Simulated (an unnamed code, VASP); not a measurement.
**GdZn: VASP beside the unnamed code**

One calculation is typed for both programs; each brings its own data sets and cutoff. How far apart do they land? The cell is taken from a series of VASP runs on this material, whose earlier steps may have relaxed, scaled or displaced it; both programs get it as it stands.

Method: plane waves, with VASP 6.6.1 beside it; relaxation of cell and atoms at PBEsol and relaxation of cell and atoms at PBEsol, DFT+U, in the unnamed code.

## (1) The starting structure

Symmetry: Pm-3m, No. 221, cubic system. The conventional cell has a = 3.535 Å, b = 3.535 Å, c = 3.535 Å, α = 90.00°, β = 90.00°, γ = 90.00°. Nearest to Gd lie 8 Zn at 3.06 Å. Zn has 8 Gd at 3.06 Å nearest. Farther neighbours are not listed.

Structure file:

```
Gd Zn
1.0
     3.53464    0.00000    0.00000
     0.00000    3.53464    0.00000
     0.00000    0.00000    3.53464
Gd Zn
1 1
Cartesian
  0.0000 0.0000 0.0000
  1.7673 1.7673 1.7673
```

## (2) VASP: relaxation of cell and atoms, PBEsol

The relaxed volume is the usual yardstick between codes: its relative difference is about their pressure difference at one cell divided by the bulk modulus.

Lines of VASP's logs that name or quote its potential files are left out.

Contents of INCAR:

```
SYSTEM = GdZn
PREC = Accurate
ENCUT = 450
EDIFF = 1E-06
NELM = 150
ISMEAR = 1
SIGMA = 0.15
LREAL = .FALSE.
ALGO = Normal
GGA = PS
NBANDS = 22
ISPIN = 2
MAGMOM = 7 0
LMAXMIX = 6
AMIX = 0.2
BMIX = 1E-04
AMIX_MAG = 0.8
BMIX_MAG = 1E-04
LORBIT = 11
LWAVE = .FALSE.
LCHARG = .FALSE.
KPAR = 2
IBRION = 2
NSW = 50
ISIF = 3
EDIFFG = -0.01
```

Contents of POSCAR:

```
GdZn
1.0
    3.5346366177      0.0000000000      0.0000000000
    0.0000000000      3.5346366177      0.0000000000
    0.0000000000      0.0000000000      3.5346366177
Gd Zn
1 1
Direct
    0.0000000000      0.0000000000      0.0000000000
    0.5000000000      0.5000000000      0.5000000000
```

Contents of KPOINTS:

```
Automatic mesh
0
Gamma
12 12 12
0 0 0
```

The projector-augmented-wave data sets are Gd and Zn (PBE family, release 64).

On the command line:

```bash
$ mpirun -np 2 vasp_std
```

Numbers of over 12 decimals in the logs are rounded to 6 here.

Log:

```text
[banner, memory and clock lines left out]
running    2 mpi-ranks, on    1 nodes
 distrk:  each k-point on    1 cores,    2 groups
 distr:  one band on    1 cores,    1 groups

 POSCAR found type information on POSCAR GdZn
 POSCAR found :  2 types and       2 ions
|                                                                             |
|               ----> ADVICE to this user running VASP <----                  |
|                                                                             |
|     You enforced a specific xc type in the INCAR file but a different       |
|     [... a line on the potential file left out ...]
|     I HOPE YOU KNOW WHAT YOU ARE DOING!                                     |
|                                                                             |

 LDA part: xc-table for (Slater+PW92), standard interpolation
 POSCAR, INCAR and KPOINTS ok, starting setup
 FFT: planning ... GRIDC
 FFT: planning ... GRID_SOFT
 FFT: planning ... GRID
 WAVECAR not read
 entering main loop
       N       E                     dE             d eps       ncg     rms          rms(c)
DAV:   1     0.151380616447E+03    0.15138E+03   -0.10881E+04  9664   0.599E+03
DAV:   2     0.993033414826E+01   -0.14145E+03   -0.12713E+03  9630   0.381E+02
DAV:   3    -0.100225675650E+02   -0.19953E+02   -0.19399E+02 11046   0.130E+02
DAV:   4    -0.122830053943E+02   -0.22604E+01   -0.22499E+01 13726   0.312E+01
DAV:   5    -0.125060899501E+02   -0.22308E+00   -0.22275E+00 13424   0.975E+00    0.423E+01
DAV:   6    -0.140881607684E+02   -0.15821E+01   -0.46643E+00 10310   0.743E+01    0.304E+01
DAV:   7    -0.143138634880E+02   -0.22570E+00   -0.78763E-01 12842   0.173E+01    0.319E+01
DAV:   8    -0.143202269801E+02   -0.63635E-02   -0.63950E-02  9822   0.145E+00    0.326E+01
DAV:   9    -0.142970972554E+02    0.23130E-01   -0.24125E-02 11188   0.270E+00    0.422E+01
DAV:  10    -0.143070786376E+02   -0.99814E-02   -0.34453E-03 12094   0.845E-01    0.366E+01
DAV:  11    -0.143215629664E+02   -0.14484E-01   -0.12708E-01 10304   0.919E+00    0.304E+01
DAV:  12    -0.143229568524E+02   -0.13939E-02   -0.14604E-02 12026   0.125E+00    0.274E+01
DAV:  13    -0.143213510286E+02    0.16058E-02   -0.12462E-03 12892   0.659E-01    0.250E+01
DAV:  14    -0.143173075647E+02    0.40435E-02   -0.67712E-04 11576   0.449E-01    0.241E+01
[...]
DAV:  19    -0.143140102134E+02    0.74006E-03   -0.14930E-03 11032   0.877E-01    0.117E+01
DAV:  20    -0.143136278818E+02    0.38233E-03   -0.23209E-03 12730   0.876E-01    0.497E+00
DAV:  21    -0.143136240263E+02    0.38555E-05   -0.82490E-04 13292   0.293E-01    0.142E+00
DAV:  22    -0.143136318652E+02   -0.78389E-05   -0.88410E-05 12514   0.911E-02    0.962E-01
DAV:  23    -0.143136365733E+02   -0.47081E-05   -0.62619E-06  9338   0.350E-02    0.130E+00
DAV:  24    -0.143136207467E+02    0.15827E-04   -0.27017E-05 11032   0.128E-01    0.553E-01
DAV:  25    -0.143136183858E+02    0.23609E-05   -0.12859E-05 11522   0.538E-02    0.150E-01
DAV:  26    -0.143136183042E+02    0.81568E-07   -0.25164E-06  8170   0.148E-02
   1 F= -.14313618E+02 E0= -.14313233E+02  d E =-.143136E+02  mag=     7.4467
 curvature:   0.00 expect dE= 0.000E+00 dE for cont linesearch  0.000E+00
 trial: gam= 0.00000 g(F)=  0.000E+00 g(S)=  0.840E-04 ort = 0.000E+00 (trialstep = 0.100E+01)
 search vector abs. value=  0.840E-04
 bond charge predicted
       N       E                     dE             d eps       ncg     rms          rms(c)
DAV:   1    -0.143181780521E+02   -0.45597E-02   -0.36779E-02  9930   0.414E+00    0.267E+00
DAV:   2    -0.143143257520E+02    0.38523E-02   -0.95136E-03  9610   0.311E+00    0.807E-01
DAV:   3    -0.143139374151E+02    0.38834E-03   -0.10259E-03 12402   0.609E-01    0.663E-01
DAV:   4    -0.143137976918E+02    0.13972E-03   -0.17512E-04 13184   0.237E-01    0.112E-01
DAV:   5    -0.143137009388E+02    0.96753E-04   -0.16927E-04 12798   0.272E-01    0.392E-01
DAV:   6    -0.143136699954E+02    0.30943E-04   -0.68072E-05 12328   0.768E-02    0.341E-01
DAV:   7    -0.143136699739E+02    0.21510E-07   -0.12383E-05 11558   0.409E-02    0.282E-01
DAV:   8    -0.143136686576E+02    0.13163E-05   -0.73479E-06 10334   0.446E-02    0.161E-01
DAV:   9    -0.143136686085E+02    0.49118E-07   -0.19128E-06  6468   0.407E-02
   2 F= -.14313669E+02 E0= -.14313279E+02  d E =-.503042E-04  mag=     7.4473
 trial-energy change:   -0.000050  1 .order   -0.000023   -0.000084    0.000039
 step:   0.8534(harm=  0.6844)  dis= 0.00000  next Energy=   -14.313671 (dE=-0.531E-04)
 reached required accuracy - stopping structural energy minimisation
```

From OUTCAR (step 2):

```text
ion  position               nearest neighbor table
   1  0.000  0.000  0.000-   2 3.06   2 3.06   2 3.06   2 3.06   2 3.06   2 3.06   2 3.06   2 3.06

  LATTYP: Found a simple cubic cell.
 ALAT       =     3.5346366177

 Subroutine GETGRP returns: Found 48 space group operations
 (whereof 48 operations were pure point group operations)

The static configuration has the point symmetry O_h .

 Found     84 irreducible k-points:

   k-points           NKPTS =     84   k-points in BZ     NKDIM =     84   number of bands    NBANDS=     22

   dimension x,y,z NGX =    24 NGY =   24 NGZ =   24
   dimension x,y,z NGXF=    48 NGYF=   48 NGZF=   48

   ENCUT  =  450.0 eV  33.07 Ry    5.75 a.u.   6.11  6.11  6.11*2*pi/ulx,y,z

   NELECT =      30.0000    total number of electrons

 k-points in reciprocal lattice and weights: Automatic mesh
   0.00000000  0.00000000  0.00000000       0.001
   0.08333333  0.00000000  0.00000000       0.003
   0.16666667  0.00000000  0.00000000       0.003
   0.25000000  0.00000000  0.00000000       0.003
   0.33333333  0.00000000  0.00000000       0.003
   0.41666667  0.00000000  0.00000000       0.003
   0.50000000  0.00000000  0.00000000       0.002
   0.08333333  0.08333333  0.00000000       0.007
   0.16666667  0.08333333  0.00000000       0.014
[...]
0.50000000  0.50000000  0.41666667       0.003
   0.50000000  0.50000000  0.50000000       0.001

 average (electrostatic) potential at core
       1 -42.2308       2 -36.0286

 E-fermi :   3.1146

 spin component 1
 k-point     1 :       0.0000    0.0000    0.0000
  band No.  band energies     occupation
    ...
     15      -1.3793      1.00000
     16      -1.3793      1.00000
     17      -1.3387      1.00000
     18       2.5902      1.00000
     19       2.5902      1.00000
     20       7.6757      0.00000
     21       7.6757      0.00000
     22       7.6757      0.00000

 k-point     2 :       0.0833    0.0000    0.0000
  band No.  band energies     occupation
    ...
     15      -1.3758      1.00000
     16      -1.3758      1.00000
     17      -1.3381      1.00000
     18       2.6114      1.00001
     19       2.6158      1.00001
     20       6.9330      0.00000
     21       6.9330      0.00000
     22       7.7186      0.00000

 k-point     3 :       0.1667    0.0000    0.0000
  band No.  band energies     occupation
    ...
     15      -1.3646      1.00000
     16      -1.3646      1.00000
     17      -1.3364      1.00000
     18       2.5570      1.00000
     19       2.6882      1.00022
     20       6.0742     -0.00000
     21       6.0742     -0.00000
     22       7.1856      0.00000

 k-point     4 :       0.2500    0.0000    0.0000
  band No.  band energies     occupation
    ...
     15      -1.3473      1.00000
     16      -1.3473      1.00000
     17      -1.3339      1.00000
     18       2.1537      1.00000
     19       2.7933      1.00493
     20       5.3462     -0.00000
     21       5.3462     -0.00000
     22       7.0918      0.00000

 k-point     5 :       0.3333    0.0000    0.0000
  band No.  band energies     occupation
    ...
     15      -1.3313      1.00000
     16      -1.3288      1.00000
     17      -1.3288      1.00000
     18       1.3475      1.00000
     19       2.9068      1.03230
     20       4.7944     -0.00000
     21       4.7944     -0.00000
     22       7.6917      0.00000

 k-point     6 :       0.4167    0.0000    0.0000
  band No.  band energies     occupation
    ...
     15      -1.3294      1.00000
     16      -1.3143      1.00000
     17      -1.3143      1.00000
     18       0.3576      1.00000
     19       2.9960      0.98765
     20       4.4499     -0.00000
     21       4.4499     -0.00000
     22       7.8215      0.00000

  Total        0.0157179      0.0157179      0.0157179      0.0000000      0.0000000      0.0000000
  in kB        0.5716648      0.5716648      0.5716648      0.0000000      0.0000000      0.0000000
  external PRESSURE =       0.5716648 kB  Pullay stress =       0.0000000 kB

  energy-cutoff  :      450.00
  volume of cell :       44.05
      direct lattice vectors                 reciprocal lattice vectors
     3.531731090  0.000000000  0.000000000     0.283147265  0.000000000 -0.000000000
    -0.000000000  3.531731090  0.000000000    -0.000000000  0.283147265 -0.000000000
     0.000000000  0.000000000  3.531731090     0.000000000 -0.000000000  0.283147265

 POSITION                                       TOTAL-FORCE (eV/Angst)
 -----------------------------------------------------------------------------------
      0.00000      0.00000      0.00000         0.000000     -0.000000      0.000000
      1.76587      1.76587      1.76587        -0.000000      0.000000      0.000000
 -----------------------------------------------------------------------------------
    total drift:                                0.000000      0.000000     -0.000000

  FREE ENERGIE OF THE ION-ELECTRON SYSTEM (eV)
  ---------------------------------------------------
  free  energy   TOTEN  =       -14.3136686085 eV

  energy  without entropy=      -14.3124996067  energy(sigma->0) =      -14.31327894

 reached required accuracy - stopping structural energy minimisation

 total charge
# of ion       s       p       d       f       tot
--------------------------------------------------
    1        2.052   5.570   0.594   6.996  15.212
    2        0.698   0.424   9.688   0.000  10.809
--------------------------------------------------
tot          2.750   5.993  10.281   6.996  26.021

 magnetization (x)
# of ion       s       p       d       f       tot
--------------------------------------------------
    1        0.002  -0.057   0.196   6.792   6.934
    2       -0.024   0.021   0.013   0.000   0.010
--------------------------------------------------
tot         -0.022  -0.035   0.209   6.792   6.944

[... 6 further parts left out ...]
```

CONTCAR:

```
GdZn
   1.00000000000000
     3.5317310904424404    0.0000000000000000    0.0000000000000000
    -0.0000000000000000    3.5317310904424404    0.0000000000000000
     0.0000000000000000    0.0000000000000000    3.5317310904424404
  Gd              Zn
     1     1
Direct
     0.0000000000000000    0.0000000000000000    0.0000000000000000
     0.5000000000000000    0.5000000000000000    0.5000000000000000
```

Without U or exact exchange, f electrons of an open shell come out too delocalised.

(Part 1 of 2 ends here.)

[Lines on the potential files, build, host, timing and source positions are cut from VASP's logs without a mark.]

[Logs are printed without paths, hosts, clocks, repeated set-up lines and the standing remarks that a program may print on its own settings, such as how far it seeks lower states.]

[Hosts, paths, dates, database ids (printed as entryN), source tags and the programs' standing remarks are cut or masked in the printed files.]
